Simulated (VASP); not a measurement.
# Gap, carriers and strain in CdCl2 (R-3m)

Aim: the gap of CdCl2, the masses at its band edges and their response to strain. The start is a cell from a database of measured crystal structures.

Main program and level: VASP 6.6.1; PBEsol; plane waves and PAW (Cd, Cl), in the first sound run; inputs show where later runs differ.

The database entry behind the starting cell has ideal inner coordinates that were not refined, so it need not match the best structure at ambient conditions.

## (1) Set-up

Symmetry: R-3m, No. 166, trigonal system. Conventional cell: a = 3.850 Å, b = 3.850 Å, c = 17.460 Å, α = 90.00°, β = 90.00°, γ = 120.00°. Cd has 6 Cl at 2.66 Å nearest. Cl has 3 Cd at 2.66 Å nearest. Farther neighbours and most contacts between anions are not listed.

Coordinates:

```xyz
3
Lattice="1.9250 1.1114 5.8200 -1.9250 1.1114 5.8200 0.0000 -2.2228 5.8200" Properties=species:S:1:pos:R:3 pbc="T T T"
Cd    0.0000    0.0000    0.0000
Cl    0.0000    0.0000    4.3650
Cl    0.0000    0.0000   13.0950
```

## (2) Relaxation of the atoms

The cell is kept as given; the atoms are relaxed first, so that no residual force shifts the band edges.

The input, INCAR:

```
SYSTEM = CdCl2
PREC = Accurate
ENCUT = 400
EDIFF = 1E-06
NELM = 100
ISMEAR = 0
SIGMA = 0.02
LREAL = .FALSE.
ALGO = Normal
GGA = PS
NBANDS = 19
LORBIT = 11
LWAVE = .FALSE.
LCHARG = .FALSE.
KPAR = 4
IBRION = 2
NSW = 40
ISIF = 2
EDIFFG = -0.005
```

The input, POSCAR:

```
CdCl2
1.0
    1.9250000420      1.1113992930      5.8200000000
   -1.9250000420      1.1113992930      5.8200000000
    0.0000000000     -2.2227985850      5.8200000000
Cd Cl
1 2
Direct
    0.0000000000      0.0000000000      0.0000000000
    0.2500000000      0.2500000000      0.2500000000
    0.7500000000      0.7500000000      0.7500000000
```

The input, KPOINTS:

```
Automatic mesh
0
Gamma
8 8 8
0 0 0
```

Potentials, in the order of the species: Cd and Cl (PBE family, release 64).

Run with:

```console
mpirun -np 4 vasp_std
```

What it wrote:

```text
[banner, memory and clock lines left out]
running    4 mpi-ranks, on    1 nodes
 distrk:  each k-point on    1 cores,    4 groups
 distr:  one band on    1 cores,    1 groups

 POSCAR found type information on POSCAR CdCl
 POSCAR found :  2 types and       3 ions
|                                                                             |
|               ----> ADVICE to this user running VASP <----                  |
|                                                                             |
|     You enforced a specific xc type in the INCAR file but a different       |
|     [... a line on the potential file left out ...]
|     I HOPE YOU KNOW WHAT YOU ARE DOING!                                     |
|                                                                             |

 LDA part: xc-table for (Slater+PW92), standard interpolation
 POSCAR, INCAR and KPOINTS ok, starting setup
 FFT: planning ... GRIDC
 FFT: planning ... GRID_SOFT
 FFT: planning ... GRID
 WAVECAR not read
 entering main loop
       N       E                     dE             d eps       ncg     rms          rms(c)
DAV:   1     0.157425481059E+03    0.15743E+03   -0.11213E+04  2518   0.100E+03
DAV:   2     0.353420224563E+00   -0.15707E+03   -0.15245E+03  3021   0.266E+02
DAV:   3    -0.888629826578E+01   -0.92397E+01   -0.92110E+01  2906   0.672E+01
DAV:   4    -0.897945048012E+01   -0.93152E-01   -0.93120E-01  3097   0.709E+00
DAV:   5    -0.898077421314E+01   -0.13237E-02   -0.13237E-02  3053   0.807E-01    0.782E+00
DAV:   6    -0.844366760122E+01    0.53711E+00   -0.97553E-01  2690   0.139E+01    0.646E+00
DAV:   7    -0.840762455083E+01    0.36043E-01   -0.30178E-01  2850   0.412E+00    0.320E+00
DAV:   8    -0.840478078372E+01    0.28438E-02   -0.62245E-02  2797   0.294E+00    0.547E-01
DAV:   9    -0.840335930447E+01    0.14215E-02   -0.95154E-03  2785   0.133E+00    0.202E-01
DAV:  10    -0.840341756973E+01   -0.58265E-04   -0.82793E-04  2880   0.228E-01    0.448E-02
DAV:  11    -0.840342158210E+01   -0.40124E-05   -0.76076E-05  2812   0.896E-02    0.208E-02
DAV:  12    -0.840343241651E+01   -0.10834E-04   -0.18411E-05  2615   0.383E-02    0.425E-03
DAV:  13    -0.840343256284E+01   -0.14634E-06   -0.19585E-06  3019   0.168E-02
   1 F= -.84034326E+01 E0= -.84034326E+01  d E =-.840343E+01
 curvature:   0.00 expect dE= 0.000E+00 dE for cont linesearch  0.000E+00
 trial: gam= 0.00000 g(F)=  0.732E-02 g(S)=  0.000E+00 ort = 0.000E+00 (trialstep = 0.100E+01)
 search vector abs. value=  0.732E-02
 bond charge predicted
       N       E                     dE             d eps       ncg     rms          rms(c)
DAV:   1    -0.840760667551E+01   -0.41743E-02   -0.64966E-01  2482   0.376E+00    0.444E-01
DAV:   2    -0.840975577619E+01   -0.21491E-02   -0.23647E-02  2722   0.924E-01    0.149E-01
DAV:   3    -0.840969986489E+01    0.55911E-04   -0.20911E-04  3106   0.105E-01    0.100E-01
DAV:   4    -0.840968003634E+01    0.19829E-04   -0.32229E-04  2615   0.963E-02    0.279E-02
DAV:   5    -0.840967793421E+01    0.21021E-05   -0.49450E-05  2584   0.413E-02    0.126E-02
DAV:   6    -0.840967420197E+01    0.37322E-05   -0.10483E-05  2699   0.179E-02    0.389E-03
DAV:   7    -0.840967407200E+01    0.12997E-06   -0.34117E-06  2512   0.915E-03
   2 F= -.84096741E+01 E0= -.84096741E+01  d E =-.624151E-02
[...]
3 F= -.84156685E+01 E0= -.84156685E+01  d E =-.122359E-01
 curvature:  -1.70 expect dE=-0.778E-05 dE for cont linesearch -0.778E-05
 ZBRENT: interpolating
 opt :   3.3126  next Energy=    -8.415676 (dE=-0.122E-01)
 bond charge predicted
       N       E                     dE             d eps       ncg     rms          rms(c)
DAV:   1    -0.841566106887E+01    0.75593E-05   -0.43484E-03  2482   0.310E-01    0.431E-02
DAV:   2    -0.841567511600E+01   -0.14047E-04   -0.16291E-04  2747   0.763E-02    0.939E-03
DAV:   3    -0.841567469490E+01    0.42110E-06   -0.14859E-06  2723   0.898E-03
   4 F= -.84156747E+01 E0= -.84156747E+01  d E =-.122421E-01
 curvature:  -1.64 expect dE=-0.869E-07 dE for cont linesearch -0.869E-07
 trial: gam=-0.00268 g(F)=  0.530E-07 g(S)=  0.000E+00 ort = 0.197E-04 (trialstep = 0.146E+01)
 search vector abs. value=  0.100E-09
 reached required accuracy - stopping structural energy minimisation
```

The job ended after 47 s (4 MPI ranks of AMD EPYC 9R45, shared host; peak memory 1.1 GiB).

Lines that name or quote the potential files are left out of all logs, and their timing lines are given in words.

From OUTCAR (step 2):

```text
ion  position               nearest neighbor table
   1  0.000  0.000  0.000-   3 2.66   3 2.66   2 2.66   2 2.66   3 2.66   2 2.66
   2  0.250  0.250  0.250-   1 2.66   1 2.66   1 2.66
   3  0.750  0.750  0.750-   1 2.66   1 2.66   1 2.66

  LATTYP: Found a trigonal (rhomboedric) cell.
 ALAT       =     6.2300267696
 COS(alpha) =     0.8090535200

 Subroutine GETGRP returns: Found 12 space group operations
 (whereof 12 operations were pure point group operations)

The static configuration has the point symmetry D_3d.

 Found     65 irreducible k-points:

   k-points           NKPTS =     65   k-points in BZ     NKDIM =     65   number of bands    NBANDS=     19

   dimension x,y,z NGX =    42 NGY =   42 NGZ =   42
   dimension x,y,z NGXF=    84 NGYF=   84 NGZF=   84

   ENCUT  =  400.0 eV  29.40 Ry    5.42 a.u.  10.16 10.16 10.16*2*pi/ulx,y,z

   NELECT =      26.0000    total number of electrons

 k-points in reciprocal lattice and weights: Automatic mesh
   0.00000000  0.00000000  0.00000000       0.002
   0.12500000 -0.00000000  0.00000000       0.012
   0.25000000 -0.00000000  0.00000000       0.012
   0.37500000  0.00000000 -0.00000000       0.012
   0.50000000 -0.00000000  0.00000000       0.006
   0.12500000  0.12500000  0.00000000       0.012
   0.25000000  0.12500000 -0.00000000       0.023
   0.37500000  0.12500000  0.00000000       0.023
   0.50000000  0.12500000 -0.00000000       0.023
[...]
-0.37500000  0.50000000  0.37500000       0.012
   0.50000000  0.50000000  0.50000000       0.002

 average (electrostatic) potential at core
       1 -39.5841       2 -94.1246       3 -94.1246

 E-fermi :  -0.2054

 k-point     1 :       0.0000    0.0000    0.0000
  band No.  band energies     occupation
    ...
      9      -1.0462      2.00000
     10      -1.0462      2.00000
     11      -0.5664      2.00000
     12      -0.5664      2.00000
     13      -0.5596      2.00000
     14       3.0393      0.00000
     15       5.6166      0.00000
     16       8.5528      0.00000
     17       8.5528      0.00000
     18      10.5470      0.00000
    ...

 k-point     2 :       0.1250   -0.0000    0.0000
  band No.  band energies     occupation
    ...
      9      -1.5090      2.00000
     10      -1.1665      2.00000
     11      -0.9504      2.00000
     12      -0.5942      2.00000
     13      -0.5303      2.00000
     14       3.5782      0.00000
     15       6.1328      0.00000
     16       7.8627      0.00000
     17       8.8129      0.00000
     18      10.6736      0.00000
    ...

 k-point     3 :       0.2500   -0.0000    0.0000
  band No.  band energies     occupation
    ...
      9      -2.2385      2.00000
     10      -1.6425      2.00000
     11      -1.4711      2.00000
     12      -0.6376      2.00000
     13      -0.6327      2.00000
     14       4.4229      0.00000
     15       6.7634      0.00000
     16       7.8147      0.00000
     17       9.3408      0.00000
     18       9.9065      0.00000
    ...

  Total       -0.1799103     -0.1799103      0.1115091      0.0000000      0.0000000      0.0000000
  in kB       -3.8582605     -3.8582605      2.3913654      0.0000000      0.0000000      0.0000000
  external PRESSURE =      -1.7750519 kB  Pullay stress =       0.0000000 kB

  energy-cutoff  :      400.00
  volume of cell :       74.71
      direct lattice vectors                 reciprocal lattice vectors
     1.925000042  1.111399293  5.820000000     0.259740254  0.149961106  0.057273769
    -1.925000042  1.111399293  5.820000000    -0.259740254  0.149961106  0.057273769
     0.000000000 -2.222798585  5.820000000     0.000000000 -0.299922211  0.057273769

 POSITION                                       TOTAL-FORCE (eV/Angst)
 -----------------------------------------------------------------------------------
      0.00000      0.00000      0.00000         0.000000      0.000000      0.000000
      0.00000      0.00000      4.40903        -0.000000      0.000000      0.000741
      0.00000      0.00000     13.05097        -0.000000     -0.000000     -0.000741
 -----------------------------------------------------------------------------------
    total drift:                                0.000000      0.000000      0.000000

  FREE ENERGIE OF THE ION-ELECTRON SYSTEM (eV)
  ---------------------------------------------------
  free  energy   TOTEN  =        -8.4156746949 eV

  energy  without entropy=       -8.4156746949  energy(sigma->0) =       -8.41567469

 reached required accuracy - stopping structural energy minimisation

 total charge
# of ion       s       p       d       tot
------------------------------------------
    1        0.337   0.250   9.613  10.200
    2        1.594   3.478   0.000   5.072
    3        1.594   3.478   0.000   5.072
--------------------------------------------------
tot          3.525   7.206   9.613  20.344

[... 3 further parts left out ...]
```

The gap is read on the k-mesh alone, so it is an upper bound where the band edges lie off the mesh. The PAW data sets were made with PBE, which is usual practice but a small mismatch for other functionals. The run keeps the 12 symmetry operations of its start, so it cannot find a distortion of lower symmetry.

Relaxation path:

```
step  energy less that of the first step (eV)  largest force (eV/Å)
   1                                   0.0000                0.2755
   2                                  -0.0062                0.1943
   3                                  -0.0122                0.0069
   4                                  -0.0122                0.0007
```

The atoms that moved most (Å):

```
atom     dx     dy      dz  length
 Cl2  0.000  0.000   0.044   0.044
 Cl3  0.000  0.000  -0.044   0.044
```

The relaxed structure:

```
Cd Cl
1.0
     1.92500    1.11140    5.82000
    -1.92500    1.11140    5.82000
     0.00000   -2.22280    5.82000
Cd Cl
1 2
Direct
  0.00000 0.00000 0.00000
  0.25252 0.25252 0.25252
  0.74748 0.74748 0.74748
```

Numbers from this step:

| Quantity | Value |
| --- | --- |
| SCF cycles | 31 |
| electrons | 26 |
| bands | 19 |
| irreducible k-points | 65 |
| symmetry operations | 12 |
| free energy (TOTEN) | -8.416 eV |
| Fermi energy | -0.2054 eV |
| pressure | -0.1775 GPa |
| metallic | no |
| valence top at k | 0.5, 0.5, 0 |
| conduction bottom at k | 0, 0, 0 |
| least direct gap at k | 0, 0, 0 |
| gap on the k-mesh | 3.389 eV |
| least direct gap on the k-mesh | 3.599 eV |

The relaxation ends 4.1 meV an atom lower, with a largest force of 7.4e-4 eV/Å.

(Continued in part 2 of 11.)

[Lines on the potential files, build, host, timing and source positions are cut from VASP's logs without a mark.]

[Logs are printed without paths, hosts, clocks, repeated set-up lines and the standing remarks that a program may print on its own settings, such as how far it seeks lower states.]

[Hosts, paths, dates, database ids (printed as entryN), source tags and the programs' standing remarks are cut or masked in the printed files.]

[In band tables of VASP the shares of atoms and orbitals are scaled to a sum of 1 inside the atoms' spheres.]

[Gaps and slopes under strain along one axis are those of the sampled path and mesh points; where strain splits equal valleys, another of them can be the edge.]
